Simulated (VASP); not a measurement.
# MoPd (P-6m2) in VASP: single point with r2SCAN

Aim: the single point of MoPd with r2SCAN.

All numbers are computed with VASP 6.6.1; they aren't measurements. Logs are shortened: lines on timing, memory, paths and dates and some standing lists are left out, and cuts for length are marked.

## 1. The cell of the first run

The structure is hexagonal, space group P-6m2 (No. 187). Conventional cell: a = 2.914 Å, b = 2.914 Å, c = 4.762 Å, α = 90.00°, β = 90.00°, γ = 120.00°. Around Mo (site symmetry -6m2) lie 6 Mo at 2.91 Å and 6 Pd at 2.92 Å. Around Pd (site symmetry -6m2) lie 6 Pd at 2.91 Å and 6 Mo at 2.92 Å.

The cell comes from a database or a generator and needn't be the stable form of this composition.

## 2. Single point, r2SCAN (functional r2SCAN, strained and moved within the space group)

The input, POSCAR:

```
MoPd
1.0
    2.9136983404      0.0000000000      0.0000000000
   -1.4568491702      2.5233367818      0.0000000000
    0.0000000000      0.0000000000      4.7621769885
Mo Pd
1 1
Direct
    0.6666666700      0.3333333300      0.5000000000
    0.3333333300      0.6666666700      0.0000000000
```

The input, INCAR.step1:

```
SYSTEM = MoPd
PREC = Accurate ; ENCUT = 520
ISMEAR = 0 ; SIGMA = 0.1
LREAL = .FALSE. ; LASPH = .TRUE.
NELM = 100 ; NBANDS = 19
GGA = PE ; ALGO = Normal
EDIFF = 1E-4 ; LWAVE = .TRUE.
LCHARG = .FALSE.
```

The input, INCAR.step2:

```
SYSTEM = MoPd
PREC = Accurate ; ENCUT = 520
EDIFF = 1E-6 ; ISMEAR = 0
SIGMA = 0.1 ; LREAL = .FALSE.
LASPH = .TRUE. ; NELM = 100
ALGO = Normal ; ISIF = 2
LWAVE = .FALSE. ; LCHARG = .TRUE.
METAGGA = R2SCAN ; LMIXTAU = .TRUE.
LELF = .TRUE. ; LVHAR = .TRUE.
NBANDS = 19 ; ISTART = 1
```

The input, KPOINTS:

```
regular mesh
0
G
  18 18 10
  0 0 0
```

Potentials or basis: VASP PAW PBE potentials, release 64 (Mo_sv, Pd).

Launch:

```bash
$ cat potpaw_PBE.64/Mo_sv/POTCAR potpaw_PBE.64/Pd/POTCAR > POTCAR
$ cp INCAR.step1 INCAR
$ mpirun -np 1 vasp_std > vasp.out
$ cp INCAR.step2 INCAR
$ mpirun -np 1 vasp_std > vasp.out
```

OUTCAR:

```text
SYSTEM = MoPd
   PREC = Accurate
   ENCUT = 520
   EDIFF = 1E-6
   ISMEAR = 0
   LREAL = .FALSE.
   LASPH = .TRUE.
   NELM = 100
   ISIF = 2
   METAGGA = R2SCAN
   ISTART = 1

 ion  position               nearest neighbor table
   1  0.667  0.333  0.500-   2 2.92   2 2.92   2 2.92   2 2.92   2 2.92   2 2.92
   2  0.333  0.667  0.000-   1 2.92   1 2.92   1 2.92   1 2.92   1 2.92   1 2.92

  LATTYP: Found a hexagonal cell.
 ALAT       =     2.9136983404
 C/A-ratio  =     1.6344097543

  Lattice vectors:

 A1 = (   2.9136983404,   0.0000000000,   0.0000000000)
 A2 = (  -1.4568491702,   2.5233367818,   0.0000000000)
 A3 = (   0.0000000000,   0.0000000000,   4.7621769885)

Analysis of symmetry for initial positions (statically):
=====================================================================
 Subroutine PRICEL returns:
 Original cell was already a primitive cell.

 Routine SETGRP: Setting up the symmetry group for a
 hexagonal supercell.

 Subroutine GETGRP returns: Found 12 space group operations
 (whereof 12 operations were pure point group operations)
 out of a pool of 24 trial point group operations.

The static configuration has the point symmetry D_3h.

Analysis of symmetry for dynamics (positions and initial velocities):
=====================================================================
 Subroutine PRICEL returns:
 Original cell was already a primitive cell.

 Routine SETGRP: Setting up the symmetry group for a
 hexagonal supercell.

 Subroutine GETGRP returns: Found 12 space group operations
 (whereof 12 operations were pure point group operations)
 out of a pool of 24 trial point group operations.

The dynamic configuration has the point symmetry D_3h.

 Subroutine INISYM returns: Found 12 space group operations
 (whereof 12 operations are pure point group operations),
 and found     1 'primitive' translations

----------------------------------------------------------------------------------------

                                     Primitive cell

  volume of cell :      35.0127

  direct lattice vectors                    reciprocal lattice vectors
     2.913698340  0.000000000  0.000000000     0.343206428  0.198150324  0.000000000
    -1.456849170  2.523336782  0.000000000     0.000000000  0.396300647  0.000000000
     0.000000000  0.000000000  4.762176989     0.000000000  0.000000000  0.209987995

  length of vectors
     2.913698340  2.913698340  4.762176989     0.396300647  0.396300647  0.209987995

  position of ions in fractional coordinates (direct lattice)
[... 74 lines left out ...]
   LNONCOLLINEAR =      F non collinear calculations
   LSORBIT =      F    spin-orbit coupling
   LASPH  =      T    aspherical Exc in radial PAW
   ENCUT  =  520.0 eV  38.22 Ry    6.18 a.u.   5.42  5.42  8.85*2*pi/ulx,y,z
   NELM   =    100;   NELMIN=  2; NELMDL=  0     # of ELM steps
   EDIFF  = 0.1E-05   stopping-criterion for ELM
   LREAL  =      F    real-space projection
   EDIFFG = 0.1E-04   stopping-criterion for IOM
   NSW    =      0    number of steps for IOM
   IBRION =     -1    ionic relax: 0-MD 1-quasi-New 2-CG
   NFREE  =      0    steps in history (QN), initial steepest desc. (CG)
   ISIF   =      2    stress and relaxation
   ISYM   =      2    0-nonsym 1-usesym 2-fastsym
   POTIM  = 0.5000    time-step for ionic-motion
   TEBEG  =    0.0;   TEEND  =   0.0 temperature during run
   PSTRESS=    0.0 pullay stress
   NELECT =      24.0000    total number of electrons
   NUPDOWN=      -1.0000    fix difference up-down
   EMIN   =  10.00;   EMAX   =-10.00  energy-range for DOS
   EFERMI =   0.00;   METHOD = LEGACY
   ISMEAR =     0;   SIGMA  =   0.10  broadening in eV -4-tet -1-fermi 0-gaus
   EFERMI_NEDOS =   21; number of points for ismear=-14 and -15
   IALGO  =     38    algorithm
   IMIX   =      4    mixing-type and parameters
     AMIX     =   0.40;   BMIX     =  1.00
     AMIX_MAG =   1.60;   BMIX_MAG =  1.00
  volume/ion in A,a.u.               =      17.51       118.14
  Fermi-wavevector in a.u.,A,eV,Ry     =   1.443456  2.727736 28.348615  2.083564
  Thomas-Fermi vector in A             =   2.561861
   LORBIT       =      0    0 simple, 1 ext, 2 COOP (PROOUT), +10 PAW based schemes
   METAGGA = R2SCAN    functional components
   LHFCALC =     F    Hartree Fock is set to
   AEXX    =    0.0000 exact exchange contribution
   IVDW    =     0    specifies the selected vdW correction
   LEPSILON=     F    determine dielectric tensor
   LRPA    =     F    only Hartree local field effects (RPA)
 non-spin polarized calculation
 Gauss-broadening in eV      SIGMA  =   0.10
  energy-cutoff  :      520.00
  volume of cell :       35.01
 maximum number of plane-waves:       972
 NGX is ok and might be reduce to    24
   NGX = 11   NGY = 11   NGZ = 17

 number of electron      24.0000004 magnetization

 Free energy of the ion-electron system (eV)
  ---------------------------------------------------
  ext. energy  EPLUGINS =         0.00000000
  ---------------------------------------------------
  free energy    TOTEN  =       -48.43465582 eV

  energy without entropy =      -48.42578923  energy(sigma->0) =      -48.43022253

 E-fermi :   9.2135     XC(G=0): -13.5197

 val. band max:        9.2096025579   @ k =   0.1111   0.0000   0.2000
 cond. band min:       9.2193514675   @ k =   0.3889   0.1111   0.1000
 fundamental gap:      0.0097489096
 Fermi energy:         9.2135450954

 k-point     1 :       0.0000    0.0000    0.0000
  band No.  band energies     occupation
      1     -53.9026      2.00000
      2     -27.3198      2.00000
      3     -26.7064      2.00000
      4     -26.7063      2.00000
      5       2.2201      2.00000
      6       4.2371      2.00000
[... 505 lines left out ...]
      6       4.8615      2.00000
[... 11 lines left out ...]
     18      18.9231      0.00000
     19      20.1351      0.00000

 [... further k-points ...]
[... 5 lines left out ...]
  --------------------------------------------------------------------------------------
  -------------------------------------------------------------------------------------
  Total       -5.7301032     -5.7301032     -5.1410656      0.0000000      0.0000000     -0.0000000
  in kB     -262.2090591   -262.2090591   -235.2547449      0.0000000      0.0000000     -0.0000000
  external PRESSURE =    -253.2242877 kB  Pullay stress =       0.0000000 kB

 VOLUME and BASIS-vectors are now :
 -----------------------------------------------------------------------------
  energy-cutoff  :      520.00
  volume of cell :       35.01
      direct lattice vectors                 reciprocal lattice vectors
     2.913698340  0.000000000  0.000000000     0.343206428  0.198150324  0.000000000
    -1.456849170  2.523336782  0.000000000     0.000000000  0.396300647  0.000000000
     0.000000000  0.000000000  4.762176989     0.000000000  0.000000000  0.209987995

 POSITION                                       TOTAL-FORCE (eV/Angst)
 -----------------------------------------------------------------------------------
      1.45685      0.84111      2.38109        -0.000000     -0.000000      0.000000
     -0.00000      1.68222      0.00000         0.000000      0.000000      0.000000
 -----------------------------------------------------------------------------------
    total drift:                               -0.000022      0.000013      0.000000

  FREE ENERGIE OF THE ION-ELECTRON SYSTEM (eV)
  ---------------------------------------------------
  free  energy   TOTEN  =       -48.4346558198 eV

  energy  without entropy=      -48.4257892348  energy(sigma->0) =      -48.43022253
```

OSZICAR.step1:

```text
N       E                     dE             d eps       ncg     rms          rms(c)
DAV:   1     0.194925148948E+03    0.19493E+03   -0.14369E+04  8452   0.127E+03
DAV:   2    -0.127656794033E+02   -0.20769E+03   -0.20271E+03  9337   0.354E+02
DAV:   3    -0.168730537041E+02   -0.41074E+01   -0.40721E+01  9712   0.520E+01
DAV:   4    -0.168961775815E+02   -0.23124E-01   -0.23118E-01  9276   0.397E+00
DAV:   5    -0.168964690300E+02   -0.29145E-03   -0.29145E-03  9387   0.467E-01    0.111E+01
DAV:   6    -0.158143229460E+02    0.10821E+01   -0.26985E+00  9144   0.135E+01    0.279E+00
DAV:   7    -0.157489226287E+02    0.65400E-01   -0.21354E-01  9176   0.344E+00    0.159E+00
DAV:   8    -0.157470679089E+02    0.18547E-02   -0.10956E-01  9075   0.206E+00    0.979E-01
DAV:   9    -0.157368963432E+02    0.10172E-01   -0.48785E-02  8946   0.149E+00    0.200E-01
DAV:  10    -0.157368172146E+02    0.79129E-04   -0.98103E-04  9105   0.236E-01
   1 F= -.15736817E+02 E0= -.15732373E+02  d E =-.888826E-02
```

Wall time 2.8 min (1 thread of Intel Xeon 6975P-C (Granite Rapids), shared host); peak memory 0.28 GiB.

Results:

```yaml
Free_energy: -48.4347 eV
Pressure: -25.3 GPa
Band_gap_on_the_k_mesh: none (metal or under the smearing width)
```

Caveat: so large a pressure means that the cell lies far from this level's equilibrium, or that cutoff or potentials fall short; the potentials were made for another functional, which shifts forces and pressure.
